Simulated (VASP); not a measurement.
# ThCu2P2 (P-3m1) in VASP: a series of runs, part 2 of 2

VASP 6.6.1. Earlier steps stand in the parts before.

## 3. Single point, PBEsol+U, collinear spin

INCAR reads:

```
SYSTEM = ThCu2P2
PREC = Accurate ; ENCUT = 520
EDIFF = 1E-6 ; ISMEAR = 0
SIGMA = 0.1 ; LREAL = .False.
LASPH = .True. ; NELM = 150
ALGO = Normal ; ISIF = 2
LWAVE = .False. ; LCHARG = .False.
ISPIN = 2 ; MAGMOM = 0 0 1 -1 0
LORBIT = 11 ; LMAXMIX = 6
LDAU = .True. ; LDAUTYPE = 2
LDAUL = -1 2 -1 ; LDAUU = 0 6.6 0
LDAUJ = 0 0 0 ; LDAUPRINT = 1
GGA = PS ; NBANDS = 34
```

KPOINTS reads:

```
regular mesh
0
Gamma
  7 7 4
  0 0 0
```

POSCAR reads:

```
ThCu2P2
1.0
    4.0279998600      0.0000000000      0.0000000000
   -2.0139999300      3.4883502000      0.0000000000
    0.0000000000      0.0000000000      6.4690000000
P Cu Th
2 2 1
Direct
    0.3333333300      0.6666666700      0.2645000000
    0.6666666700      0.3333333300      0.7355000000
    0.3333333300      0.6666666700      0.6370000000
    0.6666666700      0.3333333300      0.3630000000
    0.0000000000      0.0000000000      0.0000000000
```

Potentials or basis: VASP PAW PBE potentials, release 64 (P, Cu, Th).

The run is started by

```bash
cat potpaw_PBE.64/P/POTCAR potpaw_PBE.64/Cu/POTCAR potpaw_PBE.64/Th/POTCAR > POTCAR
mpirun -np 1 vasp_std > vasp.out
```

OUTCAR:

```text
SYSTEM = ThCu2P2
   PREC = Accurate
   ENCUT = 520
   EDIFF = 1E-6
   ISMEAR = 0
   LREAL = .False.
   LASPH = .True.
   NELM = 150
   ISIF = 2
   ISPIN = 2
   LORBIT = 11
   GGA = PS

 ion  position               nearest neighbor table
   1  0.333  0.667  0.264-   3 2.41   4 2.41   4 2.41   4 2.41   5 2.89   5 2.89   5 2.89
   2  0.667  0.333  0.736-   4 2.41   3 2.41   3 2.41   3 2.41   5 2.89   5 2.89   5 2.89
   3  0.333  0.667  0.637-   1 2.41   2 2.41   2 2.41   2 2.41
   4  0.667  0.333  0.363-   2 2.41   1 2.41   1 2.41   1 2.41
   5  0.000  0.000  0.000-   1 2.89   2 2.89   1 2.89   2 2.89   2 2.89   1 2.89

  LATTYP: Found a hexagonal cell.
 ALAT       =     4.0279998600
 C/A-ratio  =     1.6060080002

  Lattice vectors:

 A1 = (   4.0279998600,   0.0000000000,   0.0000000000)
[... 2057 lines left out ...]
     34      11.8901      0.00000

 [... further k-points ...]
[... 5 lines left out ...]
  --------------------------------------------------------------------------------------
  -------------------------------------------------------------------------------------
  Total       -1.7686696     -1.7686696     -2.0117212      0.0000000      0.0000000     -0.0000000
  in kB      -31.1752988    -31.1752987    -35.4594256      0.0000000      0.0000000     -0.0000000
  external PRESSURE =     -32.6033410 kB  Pullay stress =       0.0000000 kB

 VOLUME and BASIS-vectors are now :
 -----------------------------------------------------------------------------
  energy-cutoff  :      520.00
  volume of cell :       90.90
      direct lattice vectors                 reciprocal lattice vectors
     4.027999860  0.000000000  0.000000000     0.248262173  0.143334233  0.000000000
    -2.013999930  3.488350200  0.000000000     0.000000000  0.286668466  0.000000000
     0.000000000  0.000000000  6.469000000     0.000000000  0.000000000  0.154583398

 POSITION                                       TOTAL-FORCE (eV/Angst)
 -----------------------------------------------------------------------------------
     -0.00000      2.32557      1.71105         0.000000     -0.000000      0.113611
      2.01400      1.16278      4.75795         0.000000      0.000000     -0.113611
     -0.00000      2.32557      4.12075        -0.000000      0.000000     -0.076294
      2.01400      1.16278      2.34825         0.000000     -0.000000      0.076294
      0.00000      0.00000      0.00000        -0.000000      0.000000      0.000000
 -----------------------------------------------------------------------------------
    total drift:                               -0.000000      0.000000      0.000000

  FREE ENERGIE OF THE ION-ELECTRON SYSTEM (eV)
  ---------------------------------------------------
  free  energy   TOTEN  =       -27.9279521892 eV

  energy  without entropy=      -27.9279074521  energy(sigma->0) =      -27.92792982

 total charge

# of ion       s       p       d       f       tot
--------------------------------------------------
    1        1.013   1.509   0.000   0.000   2.522
    2        1.013   1.509   0.000   0.000   2.522
    3        0.377   0.367   9.397   0.000  10.141
    4        0.377   0.367   9.397   0.000  10.141
    5        2.113   5.844   1.032   0.425   9.414
--------------------------------------------------
tot          4.893   9.594  19.827   0.425  34.740

 magnetization (x)

# of ion       s       p       d       f       tot
--------------------------------------------------
    1       -0.000  -0.000   0.000   0.000  -0.000
    2        0.000   0.000   0.000   0.000   0.000
    3        0.000   0.000  -0.000   0.000  -0.000
    4       -0.000  -0.000   0.000   0.000   0.000
    5        0.000   0.000   0.000   0.000   0.000
--------------------------------------------------
tot          0.000   0.000   0.000   0.000   0.000
```

OSZICAR:

```text
N       E                     dE             d eps       ncg     rms          rms(c)
DAV:   1     0.397603080948E+03    0.39760E+03   -0.19058E+04  3808   0.160E+03
DAV:   2     0.336911179322E+02   -0.36391E+03   -0.34196E+03  3842   0.349E+02
DAV:   3    -0.251797290317E+02   -0.58871E+02   -0.55985E+02  4640   0.151E+02
DAV:   4    -0.297228676371E+02   -0.45431E+01   -0.45083E+01  6504   0.399E+01
DAV:   5    -0.298591008993E+02   -0.13623E+00   -0.13598E+00  5982   0.610E+00    0.389E+01
DAV:   6    -0.286677421432E+02    0.11914E+01   -0.26384E+01  5440   0.105E+02    0.249E+01
DAV:   7    -0.285870693287E+02    0.80673E-01   -0.17514E+01  5808   0.769E+01    0.180E+01
DAV:   8    -0.279401205365E+02    0.64695E+00   -0.32860E+00  6518   0.374E+01    0.534E+00
DAV:   9    -0.279330763457E+02    0.70442E-02   -0.42082E-01  6008   0.496E+00    0.145E+00
DAV:  10    -0.279262413093E+02    0.68350E-02   -0.60431E-02  6190   0.309E+00    0.668E-01
DAV:  11    -0.279271361171E+02   -0.89481E-03   -0.11622E-02  6632   0.230E+00    0.417E-01
DAV:  12    -0.279278975282E+02   -0.76141E-03   -0.15104E-03  6888   0.122E+00    0.200E-01
DAV:  13    -0.279279106744E+02   -0.13146E-04   -0.37488E-04  6912   0.468E-01    0.170E-01
DAV:  14    -0.279279481835E+02   -0.37509E-04   -0.11840E-04  6688   0.264E-01    0.314E-02
DAV:  15    -0.279279523195E+02   -0.41360E-05   -0.29142E-05  6192   0.675E-02    0.936E-03
DAV:  16    -0.279279521892E+02    0.13035E-06   -0.23617E-06  3304   0.278E-02
   1 F= -.27927952E+02 E0= -.27927930E+02  d E =-.447370E-04  mag=     0.0000
```

stdout:

```text
POSCAR found type information on POSCAR P CuTh
 POSCAR found :  3 types and       5 ions
 scaLAPACK will be used
 -----------------------------------------------------------------------------
|                                                                             |
|                                                                             |
|     You enforced a specific xc type in the INCAR file but a different       |
|     I HOPE YOU KNOW WHAT YOU ARE DOING!                                     |
|                                                                             |
 -----------------------------------------------------------------------------

 LDA part: xc-table for (Slater+PW92), standard interpolation
 POSCAR, INCAR and KPOINTS ok, starting setup
 FFT: planning ... GRIDC
 FFT: planning ... GRID_SOFT
 FFT: planning ... GRID
 WAVECAR not read
 entering main loop
```

It took 3.7 min on 1 thread of Intel Xeon Platinum 8259CL at 2.50GHz (Skylake/Cascade Lake), shared host; peak memory 0.33 GiB.

What came out:

```
Free energy                                           : -27.9280 eV
Pressure                                              : -3.3 GPa
Largest force                                         : 0.114 eV/Å
Band gap on the k mesh                                : 0.39 eV (least direct gap 0.80 eV)
Net moment                                            : 0.00 μB per cell
Valence electrons inside the program's atomic spheres : P 2.52; Cu 10.14; Th 9.41
```

Forces on the atoms (eV/Å):
```
P    0.000  0.000  0.114
P    0.000  0.000 -0.114
Cu   0.000  0.000 -0.076
Cu   0.000  0.000  0.076
Th   0.000  0.000  0.000
```

Eigenvalues of the final occupation matrices:
```
    site  spin  trace               eigenvalues
site 3 d     1   4.71  0.93 0.94 0.94 0.95 0.95
site 3 d     2   4.71  0.93 0.94 0.94 0.95 0.95
site 4 d     1   4.71  0.93 0.94 0.94 0.95 0.95
site 4 d     2   4.71  0.93 0.94 0.94 0.95 0.95
```

Caveat: the PAW data sets were made with another functional, which shifts forces and pressure a little; spin-orbit coupling is left out, which moves the levels of the heavy elements; the U is typed as a test and isn't derived for this compound. A k mesh can miss the band edges.

## 4. Single point, PBEsol+U, collinear spin

INCAR reads:

```
SYSTEM = ThCu2P2
ALGO = Normal
EDIFF = 1E-7
ENCUT = 520
GGA = PS
ISIF = 2
ISMEAR = 0
ISPIN = 2
LASPH = .True.
LCHARG = .False.
LDAU = .True.
LDAUJ = 0 0 0
LDAUL = -1 2 -1
LDAUPRINT = 1
LDAUTYPE = 2
LDAUU = 0 6.6 0
LMAXMIX = 6
LORBIT = 11
LREAL = .False.
LWAVE = .False.
MAGMOM = 0 0 1.5 1.5 0
NBANDS = 34
NELM = 150
PREC = Accurate
SIGMA = 0.1
```

KPOINTS reads:

```
k-points
0
Gamma
  7 7 4
  0 0 0
```

POSCAR is that of step 3.

The run is started by

```bash
cat potpaw_PBE.64/P/POTCAR potpaw_PBE.64/Cu/POTCAR potpaw_PBE.64/Th/POTCAR > POTCAR
mpirun -np 1 vasp_std > vasp.out
```

It took 3.5 min on 1 thread of Intel Xeon Platinum 8259CL at 2.50GHz (Skylake/Cascade Lake), shared host; peak memory 0.33 GiB.

The run converged. Its results:

```
Free energy                                           : -27.9280 eV
Pressure                                              : -3.3 GPa
Largest force                                         : 0.114 eV/Å
Band gap on the k mesh                                : 0.39 eV (least direct gap 0.80 eV)
Net moment                                            : 0.00 μB per cell
Valence electrons inside the program's atomic spheres : P 2.52; Cu 10.14; Th 9.41
```

Forces on the atoms (eV/Å):
```
P    0.000  0.000  0.114
P    0.000  0.000 -0.114
Cu   0.000  0.000 -0.076
Cu   0.000  0.000  0.076
Th   0.000  0.000  0.000
```

Stress tensor (GPa, compression positive):
```
-3.13  0.00  0.00
 0.00 -3.13  0.00
 0.00  0.00 -3.56
```

Levels at points of the mesh, in eV from the valence-band top:
Spin up:
```
           k point  band 18  band 19  band 20  band 21  band 22  band 23  band 24  band 25  band 26  band 27
(0.00, 0.00, 0.00)    -1.54    -1.54    -0.48     0.00     0.00     1.38     1.80     1.86     1.86     2.55
(0.00, 0.00, 0.50)    -1.55    -1.29    -1.29    -0.53    -0.53     1.30     1.73     1.79     1.79     2.59
```
Spin down:
```tsv
k point	band 19	band 20	band 21	band 22	band 23	band 24	band 25	band 26
(0.00, 0.00, 0.00)	-1.54	-0.48	0.00	0.00	1.38	1.80	1.86	1.86
(0.00, 0.00, 0.50)	-1.29	-1.29	-0.53	-0.53	1.30	1.73	1.79	1.79
```

Eigenvalues of the final occupation matrices:
| site | spin | trace | eigenvalues |
| --- | --- | --- | --- |
| site 3 d | 1 | 4.71 | 0.93 0.94 0.94 0.95 0.95 |
| site 3 d | 2 | 4.71 | 0.93 0.94 0.94 0.95 0.95 |
| site 4 d | 1 | 4.71 | 0.93 0.94 0.94 0.95 0.95 |
| site 4 d | 2 | 4.71 | 0.93 0.94 0.94 0.95 0.95 |

Caveat: the PAW data sets were made with another functional, which shifts forces and pressure a little; spin-orbit coupling is left out, which moves the levels of the heavy elements; the U is typed as a test and isn't derived for this compound.
